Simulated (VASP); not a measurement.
# CeZn2Ni (P4/mmm) in VASP: further runs

The runs below take CeZn2Ni through band structure, with LDA, PBE, PBEsol, RPBE.

Everything below comes from runs of VASP 6.6.1. Logs are shortened: lines on timing, memory, paths and dates and some standing lists are left out, and cuts for length are marked.

**1. The crystal as given**

It takes space group P4/mmm (No. 123, tetragonal). Conventional cell: a = 3.864 Å, b = 3.864 Å, c = 4.919 Å, α = 90.00°, β = 90.00°, γ = 90.00°. Ce (site symmetry 4/mmm) is surrounded by 4 Ni at 2.73 Å and 8 Zn at 3.13 Å. Around Zn (site symmetry mmm) lie 4 Zn at 2.73 Å and 4 Ce at 3.13 Å and 4 Ni at 3.13 Å. Ni (site symmetry 4/mmm) is surrounded by 4 Ce at 2.73 Å and 8 Zn at 3.13 Å.

The cell comes from a database or a generator and needn't be the stable form of this composition.

**2. Band structure, LDA, collinear spin, ferromagnetic start**

POSCAR

```
CeZn2Ni
1.0
    3.8643900000      0.0000000000      0.0000000000
    0.0000000000      3.8643900000      0.0000000000
    0.0000000000      0.0000000000      4.9192680000
Ce Zn Ni
1 2 1
Direct
    0.0000000000      0.0000000000      0.0000000000
    0.0000000000      0.5000000000      0.5000000000
    0.5000000000      0.0000000000      0.5000000000
    0.5000000000      0.5000000000      0.0000000000
```

INCAR.step1

```
  PREC = Accurate
  ENCUT = 520
  EDIFF = 1E-6
  ISMEAR = -1
  SIGMA = 0.05
  LREAL = F
  LASPH = T
  NELM = 100
  ALGO = Normal
  ISIF = 2
  LWAVE = F
  LCHARG = T
  ISPIN = 2
  MAGMOM = 1 0 0 1
  LORBIT = 11
  LMAXMIX = 6
```

KPOINTS.step1

```
Automatic mesh
0
Gamma
  5 5 5
```

INCAR.step2

```
  PREC = Accurate
  ENCUT = 520
  EDIFF = 1E-6
  ISMEAR = 0
  SIGMA = 0.05
  LREAL = F
  LASPH = T
  NELM = 100
  ALGO = Normal
  ISIF = 2
  LWAVE = F
  LCHARG = F
  ISPIN = 2
  MAGMOM = 1 0 0 1
  LORBIT = 11
  LMAXMIX = 6
  ICHARG = 11
```

KPOINTS.step2

```
path GXMGZRAZ,XR,MA
15
line-mode
reciprocal
 0.0000000000  0.0000000000  0.0000000000  G
 0.0000000000  0.5000000000  0.0000000000  X

 0.0000000000  0.5000000000  0.0000000000  X
 0.5000000000  0.5000000000  0.0000000000  M

 0.5000000000  0.5000000000  0.0000000000  M
 0.0000000000  0.0000000000  0.0000000000  G

 0.0000000000  0.0000000000  0.0000000000  G
 0.0000000000  0.0000000000  0.5000000000  Z

 0.0000000000  0.0000000000  0.5000000000  Z
 0.0000000000  0.5000000000  0.5000000000  R

 0.0000000000  0.5000000000  0.5000000000  R
 0.5000000000  0.5000000000  0.5000000000  A

 0.5000000000  0.5000000000  0.5000000000  A
 0.0000000000  0.0000000000  0.5000000000  Z

 0.0000000000  0.5000000000  0.0000000000  X
 0.0000000000  0.5000000000  0.5000000000  R

 0.5000000000  0.5000000000  0.0000000000  M
 0.5000000000  0.5000000000  0.5000000000  A
```

Potentials or basis: VASP PAW LDA potentials, release 64 (Ce, Zn, Ni).

Launch:

```
$ cat potpaw_LDA.64/Ce/POTCAR potpaw_LDA.64/Zn/POTCAR potpaw_LDA.64/Ni/POTCAR > POTCAR
$ cp INCAR.step1 INCAR
$ cp KPOINTS.step1 KPOINTS
$ mpirun -np 1 vasp_std > vasp.out
$ cp INCAR.step2 INCAR
$ cp KPOINTS.step2 KPOINTS
$ mpirun -np 1 vasp_std > vasp.out
```

OUTCAR:

```text
PREC = Accurate
   ENCUT = 520
   EDIFF = 1E-6
   ISMEAR = 0
   LREAL = F
   LASPH = T
   NELM = 100
   ISIF = 2
   ISPIN = 2
   LORBIT = 11
   ICHARG = 11

 ion  position               nearest neighbor table
   1  0.000  0.000  0.000-   4 2.73   4 2.73   4 2.73   4 2.73
   2  0.000  0.500  0.500-   3 2.73   3 2.73   3 2.73   3 2.73
   3  0.500  0.000  0.500-   2 2.73   2 2.73   2 2.73   2 2.73
   4  0.500  0.500  0.000-   1 2.73   1 2.73   1 2.73   1 2.73

  LATTYP: Found a simple tetragonal cell.
 ALAT       =     3.8643900000
 C/A-ratio  =     1.2729740011

  Lattice vectors:

 A1 = (   3.8643900000,   0.0000000000,   0.0000000000)
 A2 = (   0.0000000000,   3.8643900000,   0.0000000000)
 A3 = (   0.0000000000,   0.0000000000,   4.9192680000)

Analysis of symmetry for initial positions (statically):
=====================================================================
 Subroutine PRICEL returns:
 Original cell was already a primitive cell.

 Routine SETGRP: Setting up the symmetry group for a
 simple tetragonal supercell.

 Subroutine GETGRP returns: Found 16 space group operations
 (whereof 16 operations were pure point group operations)
 out of a pool of 16 trial point group operations.

The static configuration has the point symmetry D_4h.

Analysis of symmetry for dynamics (positions and initial velocities):
=====================================================================
 Subroutine PRICEL returns:
 Original cell was already a primitive cell.

 Routine SETGRP: Setting up the symmetry group for a
 simple tetragonal supercell.

 Subroutine GETGRP returns: Found 16 space group operations
 (whereof 16 operations were pure point group operations)
 out of a pool of 16 trial point group operations.

The dynamic configuration has the point symmetry D_4h.

Analysis of structural, dynamic, and magnetic symmetry:
=====================================================================
 Subroutine PRICEL returns:
 Original cell was already a primitive cell.

 Routine SETGRP: Setting up the symmetry group for a
 simple tetragonal supercell.

 Subroutine GETGRP returns: Found 16 space group operations
 (whereof 16 operations were pure point group operations)
 out of a pool of 16 trial point group operations.

The overall configuration has the point symmetry D_4h.

 Subroutine INISYM returns: Found 16 space group operations
 (whereof 16 operations are pure point group operations),
 and found     1 'primitive' translations

----------------------------------------------------------------------------------------

                                     Primitive cell

  volume of cell :      73.4619

  direct lattice vectors                    reciprocal lattice vectors
     3.864390000  0.000000000  0.000000000     0.258773053  0.000000000  0.000000000
     0.000000000  3.864390000  0.000000000     0.000000000  0.258773053  0.000000000
     0.000000000  0.000000000  4.919268000     0.000000000  0.000000000  0.203282277

  length of vectors
     3.864390000  3.864390000  4.919268000     0.258773053  0.258773053  0.203282277

  position of ions in fractional coordinates (direct lattice)
     0.000000000  0.000000000  0.000000000
     0.000000000  0.500000000  0.500000000
     0.500000000  0.000000000  0.500000000
     0.500000000  0.500000000  0.000000000

  ion indices of the primitive-cell ions
   primitive index   ion index
                 1           1
                 2           2
                 3           3
                 4           4

----------------------------------------------------------------------------------------

 KPOINTS: path GXMGZRAZ,XR,MA

Interpolating k-points between supplied coordinates.

 Line segments in fractional coordinates (reciprocal lattice):
    0.000000  0.000000  0.000000  ...  0.000000  0.500000  0.000000
    0.000000  0.500000  0.000000  ...  0.500000  0.500000  0.000000
    0.500000  0.500000  0.000000  ...  0.000000  0.000000  0.000000
    0.000000  0.000000  0.000000  ...  0.000000  0.000000  0.500000
    0.000000  0.000000  0.500000  ...  0.000000  0.500000  0.500000
    0.000000  0.500000  0.500000  ...  0.500000  0.500000  0.500000
    0.500000  0.500000  0.500000  ...  0.000000  0.000000  0.500000
    0.000000  0.500000  0.000000  ...  0.000000  0.500000  0.500000
    0.500000  0.500000  0.000000  ...  0.500000  0.500000  0.500000

 Generated    15 points on each line segment, for a total of    135 k-points:

 Following reciprocal coordinates:
            Coordinates               Weight
  0.000000  0.000000  0.000000      0.007407
  0.000000  0.035714  0.000000      0.007407
  0.000000  0.071429  0.000000      0.007407
  0.000000  0.107143  0.000000      0.007407
  0.000000  0.142857  0.000000      0.007407
  0.000000  0.178571  0.000000      0.007407
[... 16 lines left out ...]
  0.250000  0.500000  0.000000      0.007407
  0.285714  0.500000  0.000000      0.007407
 [... further k-points ...]
   k-points           NKPTS =    135   k-points in BZ     NKDIM =    135   number of bands    NBANDS=     28
   number of dos      NEDOS =    301   number of ions     NIONS =      4
   total plane-waves  NPLWV =  36000
   dimension x,y,z NGX =    30 NGY =   30 NGZ =   40
   dimension x,y,z NGXF=    60 NGYF=   60 NGZF=   80
   ions per type =               1   2   1
   NGX,Y,Z   is equivalent  to a cutoff of  12.91, 12.91, 13.52 a.u.
   NGXF,Y,Z  is equivalent  to a cutoff of  25.81, 25.81, 27.04 a.u.
 SYSTEM =  unknown system
   PREC   = accura    normal or accurate (medium, high low for compatibility)
   ISTART =      0    job   : 0-new  1-cont  2-samecut
   ICHARG =     11    charge: 1-file 2-atom 10-const
   ISPIN  =      2    spin polarized calculation?
   LNONCOLLINEAR =      F non collinear calculations
   LSORBIT =      F    spin-orbit coupling
   LASPH  =      T    aspherical Exc in radial PAW
   ENCUT  =  520.0 eV  38.22 Ry    6.18 a.u.   7.19  7.19  9.15*2*pi/ulx,y,z
   NELM   =    100;   NELMIN=  2; NELMDL=  0     # of ELM steps
   EDIFF  = 0.1E-05   stopping-criterion for ELM
   LREAL  =      F    real-space projection
   EDIFFG = 0.1E-04   stopping-criterion for IOM
   NSW    =      0    number of steps for IOM
   IBRION =     -1    ionic relax: 0-MD 1-quasi-New 2-CG
   NFREE  =      0    steps in history (QN), initial steepest desc. (CG)
   ISIF   =      2    stress and relaxation
   ISYM   =      2    0-nonsym 1-usesym 2-fastsym
   POTIM  = 0.5000    time-step for ionic-motion
   TEBEG  =    0.0;   TEEND  =   0.0 temperature during run
   PSTRESS=    0.0 pullay stress
   NELECT =      46.0000    total number of electrons
   NUPDOWN=      -1.0000    fix difference up-down
   EMIN   =  10.00;   EMAX   =-10.00  energy-range for DOS
   EFERMI =   0.00;   METHOD = LEGACY
   ISMEAR =     0;   SIGMA  =   0.05  broadening in eV -4-tet -1-fermi 0-gaus
   EFERMI_NEDOS =   21; number of points for ismear=-14 and -15
   IALGO  =     38    algorithm
   IMIX   =      4    mixing-type and parameters
     AMIX     =   0.40;   BMIX     =  1.00
     AMIX_MAG =   1.60;   BMIX_MAG =  1.00
  volume/ion in A,a.u.               =      18.37       123.94
  Fermi-wavevector in a.u.,A,eV,Ry     =   1.400576  2.646705 26.689363  1.961613
  Thomas-Fermi vector in A             =   2.523523
   LORBIT       =     11    0 simple, 1 ext, 2 COOP (PROOUT), +10 PAW based schemes
   GGA     = CA    functional components
   LHFCALC =     F    Hartree Fock is set to
   AEXX    =    0.0000 exact exchange contribution
   IVDW    =     0    specifies the selected vdW correction
   LEPSILON=     F    determine dielectric tensor
   LRPA    =     F    only Hartree local field effects (RPA)
 spin polarized calculation
 Gauss-broadening in eV      SIGMA  =   0.05
  energy-cutoff  :      520.00
  volume of cell :       73.46
 maximum number of plane-waves:      2008
 NGX is ok and might be reduce to    30

 number of electron      45.9999982 magnetization      -0.2501638

 Free energy of the ion-electron system (eV)
  ---------------------------------------------------
  ext. energy  EPLUGINS =         0.00000000
  ---------------------------------------------------
  free energy    TOTEN  =       -17.58091864 eV

  energy without entropy =      -17.57372339  energy(sigma->0) =      -17.57732101

 E-fermi :   5.4012     XC(G=0): -11.5855

 val. band max:        5.3985520819   @ k =   0.1786   0.1786   0.5000
 cond. band min:       5.4019667137   @ k =   0.0000   0.4286   0.0000
 fundamental gap:      0.0034146318
 Fermi energy:         5.4011770731

 spin component 1

 k-point     1 :       0.0000    0.0000    0.0000
  band No.  band energies     occupation
      1     -28.8211      1.00000
      2     -11.7869      1.00000
      3     -11.5107      1.00000
      4     -11.5107      1.00000
      5      -2.5326      1.00000
      6      -2.1806      1.00000
[... 20 lines left out ...]
     27       5.6647      0.00000
[... 691 lines left out ...]
      6      -1.9546      1.00000
[... 20 lines left out ...]
     27       5.8030      0.00000
     28       5.8798      0.00000

 [... further k-points ...]

 spin component 2

 k-point     1 :       0.0000    0.0000    0.0000
  band No.  band energies     occupation
      1     -28.9223      1.00000
      2     -11.8640      1.00000
      3     -11.5969      1.00000
      4     -11.5969      1.00000
      5      -2.5394      1.00000
      6      -2.1815      1.00000
[... 20 lines left out ...]
     27       5.5325      0.00010
[... 691 lines left out ...]
      6      -1.9557      1.00000
[... 20 lines left out ...]
     27       5.6792      0.00000
     28       5.7480      0.00000

 [... further k-points ...]

------------------------ aborting loop because EDIFF is reached ----------------------------------------

  FORCE on cell =-STRESS in cart. coord.  units (eV):
  Direction    XX          YY          ZZ          XY          YZ          ZX
  --------------------------------------------------------------------------------------
  -------------------------------------------------------------------------------------
  Total       -2.0790139     -2.0790139      0.2086852      0.0000000     -0.0000000      0.0000000
  in kB      -45.3425137    -45.3425137      4.5513460      0.0000000     -0.0000000      0.0000000
  external PRESSURE =     -28.7112271 kB  Pullay stress =       0.0000000 kB

 VOLUME and BASIS-vectors are now :
 -----------------------------------------------------------------------------
  energy-cutoff  :      520.00
  volume of cell :       73.46
      direct lattice vectors                 reciprocal lattice vectors
     3.864390000  0.000000000  0.000000000     0.258773053  0.000000000  0.000000000
     0.000000000  3.864390000  0.000000000     0.000000000  0.258773053  0.000000000
     0.000000000  0.000000000  4.919268000     0.000000000  0.000000000  0.203282277

 POSITION                                       TOTAL-FORCE (eV/Angst)
 -----------------------------------------------------------------------------------
      0.00000      0.00000      0.00000         0.000000      0.000000      0.000000
      0.00000      1.93220      2.45963         0.000000      0.000000      0.000000
      1.93220      0.00000      2.45963         0.000000      0.000000      0.000000
      1.93220      1.93220      0.00000         0.000000      0.000000      0.000000
 -----------------------------------------------------------------------------------
    total drift:                                0.000000      0.000000     -0.000000

  FREE ENERGIE OF THE ION-ELECTRON SYSTEM (eV)
  ---------------------------------------------------
  free  energy   TOTEN  =       -17.5809186371 eV

  energy  without entropy=      -17.5737233851  energy(sigma->0) =      -17.57732101

 total charge

# of ion       s       p       d       f       tot
--------------------------------------------------
    1        2.065   5.641   1.044   1.001   9.751
    2        0.692   0.356   9.729   0.000  10.777
    3        0.692   0.356   9.729   0.000  10.777
    4        0.572   0.237   8.385   0.000   9.195
--------------------------------------------------
tot          4.021   6.589  28.887   1.001  40.499

 magnetization (x)

# of ion       s       p       d       f       tot
--------------------------------------------------
    1       -0.001   0.000  -0.009  -0.256  -0.266
    2       -0.001   0.000  -0.001   0.000  -0.002
    3       -0.001   0.000  -0.001   0.000  -0.002
    4       -0.003  -0.003   0.019   0.000   0.013
--------------------------------------------------
tot         -0.005  -0.002   0.008  -0.256  -0.256
```

It took 18 min on 1 thread of Intel Xeon Platinum 8488C (Sapphire Rapids), shared host; peak memory 0.54 GiB.

What came out:

```
Band gap along the path : none (metal or under the smearing width)
Net moment              : -0.25 μB per cell
```

Levels at the corners of the path, in eV from the Fermi level:
Spin up:
```csv
point,band 20,band 21,band 22,band 23,band 24,band 25,band 26,band 27
Γ,-1.82,-0.66,-0.43,0.19,0.26,0.26,0.31,0.31
X,-1.81,-1.45,-1.28,-0.55,0.13,0.38,0.42,0.55
X,-1.81,-1.45,-1.28,-0.55,0.13,0.38,0.42,0.55
M,-2.09,-1.91,-1.91,-1.87,0.25,0.35,0.35,0.51
M,-2.09,-1.91,-1.91,-1.87,0.25,0.35,0.35,0.51
Γ,-1.82,-0.66,-0.43,0.19,0.26,0.26,0.31,0.31
Γ,-1.82,-0.66,-0.43,0.19,0.26,0.26,0.31,0.31
Z,-2.12,-1.93,0.08,0.28,0.33,0.33,0.48,0.52
Z,-2.12,-1.93,0.08,0.28,0.33,0.33,0.48,0.52
R,-1.79,-1.65,-1.43,-0.82,0.40,0.42,0.53,0.57
R,-1.79,-1.65,-1.43,-0.82,0.40,0.42,0.53,0.57
A,-1.85,-1.33,-0.78,-0.73,-0.73,0.31,0.31,0.39
A,-1.85,-1.33,-0.78,-0.73,-0.73,0.31,0.32,0.39
Z,-2.12,-1.93,0.08,0.28,0.33,0.33,0.48,0.52
X,-1.81,-1.45,-1.28,-0.55,0.13,0.38,0.42,0.55
R,-1.79,-1.65,-1.43,-0.82,0.40,0.42,0.53,0.57
M,-2.09,-1.91,-1.91,-1.87,0.25,0.35,0.35,0.51
A,-1.85,-1.33,-0.78,-0.73,-0.73,0.31,0.31,0.39
```
Spin down:
| point | band 21 | band 22 | band 23 | band 24 | band 25 | band 26 |
| --- | --- | --- | --- | --- | --- | --- |
| Γ | -0.65 | -0.49 | 0.06 | 0.14 | 0.14 | 0.18 |
| X | -1.45 | -1.31 | -0.60 | 0.04 | 0.26 | 0.30 |
| X | -1.45 | -1.31 | -0.60 | 0.04 | 0.26 | 0.30 |
| M | -1.93 | -1.93 | -1.85 | 0.13 | 0.22 | 0.22 |
| M | -1.93 | -1.93 | -1.85 | 0.13 | 0.22 | 0.22 |
| Γ | -0.65 | -0.49 | 0.06 | 0.14 | 0.14 | 0.18 |
| Γ | -0.65 | -0.49 | 0.06 | 0.14 | 0.14 | 0.18 |
| Z | -1.92 | -0.04 | 0.16 | 0.19 | 0.19 | 0.35 |
| Z | -1.92 | -0.04 | 0.16 | 0.19 | 0.19 | 0.35 |
| R | -1.64 | -1.42 | -0.86 | 0.28 | 0.31 | 0.40 |
| R | -1.64 | -1.42 | -0.86 | 0.28 | 0.31 | 0.40 |
| A | -1.32 | -0.81 | -0.72 | -0.72 | 0.19 | 0.19 |
| A | -1.32 | -0.81 | -0.72 | -0.72 | 0.19 | 0.19 |
| Z | -1.92 | -0.04 | 0.16 | 0.19 | 0.19 | 0.35 |
| X | -1.45 | -1.31 | -0.60 | 0.04 | 0.26 | 0.30 |
| R | -1.64 | -1.42 | -0.86 | 0.28 | 0.31 | 0.40 |
| M | -1.93 | -1.93 | -1.85 | 0.13 | 0.22 | 0.22 |
| A | -1.32 | -0.81 | -0.72 | -0.72 | 0.19 | 0.19 |

Caveat: the log is that of the step along the path at fixed density, whose energy, stress, charges and moments have no meaning; the magnetic or orbital state may not be the lowest; spin-orbit coupling is left out, which moves the levels of the heavy elements; without U or exact exchange the f levels are misplaced, which can close gaps and shift moments and volumes. The state reached can hang on the start; a lower one may exist.

**3. Band structure, PBE, collinear spin, ferromagnetic start**

POSCAR is that of step 2.

INCAR.step1, as its differences from that of step 2:

```diff
@@ -16 +16,2 @@
   LMAXMIX = 6
+  GGA = PE
```

KPOINTS.step1 is that of step 2.

INCAR.step2, as its differences from that of step 2:

```diff
@@ -16,2 +16,3 @@
   LMAXMIX = 6
+  GGA = PE
   ICHARG = 11
```

KPOINTS.step2 is that of step 2.

Potentials or basis: VASP PAW PBE potentials, release 64 (Ce, Zn, Ni).

Launch:

```
$ cat potpaw_PBE.64/Ce/POTCAR potpaw_PBE.64/Zn/POTCAR potpaw_PBE.64/Ni/POTCAR > POTCAR
$ cp INCAR.step1 INCAR
$ cp KPOINTS.step1 KPOINTS
$ mpirun -np 1 vasp_std > vasp.out
$ cp INCAR.step2 INCAR
$ cp KPOINTS.step2 KPOINTS
$ mpirun -np 1 vasp_std > vasp.out
```

Wall time 12 min (1 thread of Intel Xeon Platinum 8488C (Sapphire Rapids), shared host); peak memory 0.58 GiB.

Results (log left out):

- Band gap along the path: none (metal or under the smearing width)
- Net moment: 0.29 μB per cell

Caveat: the log is that of the step along the path at fixed density, whose energy, stress, charges and moments have no meaning; the magnetic or orbital state may not be the lowest; spin-orbit coupling is left out, which moves the levels of the heavy elements; without U or exact exchange the f levels are misplaced, which can close gaps and shift moments and volumes.

[end of part 1 of 2]
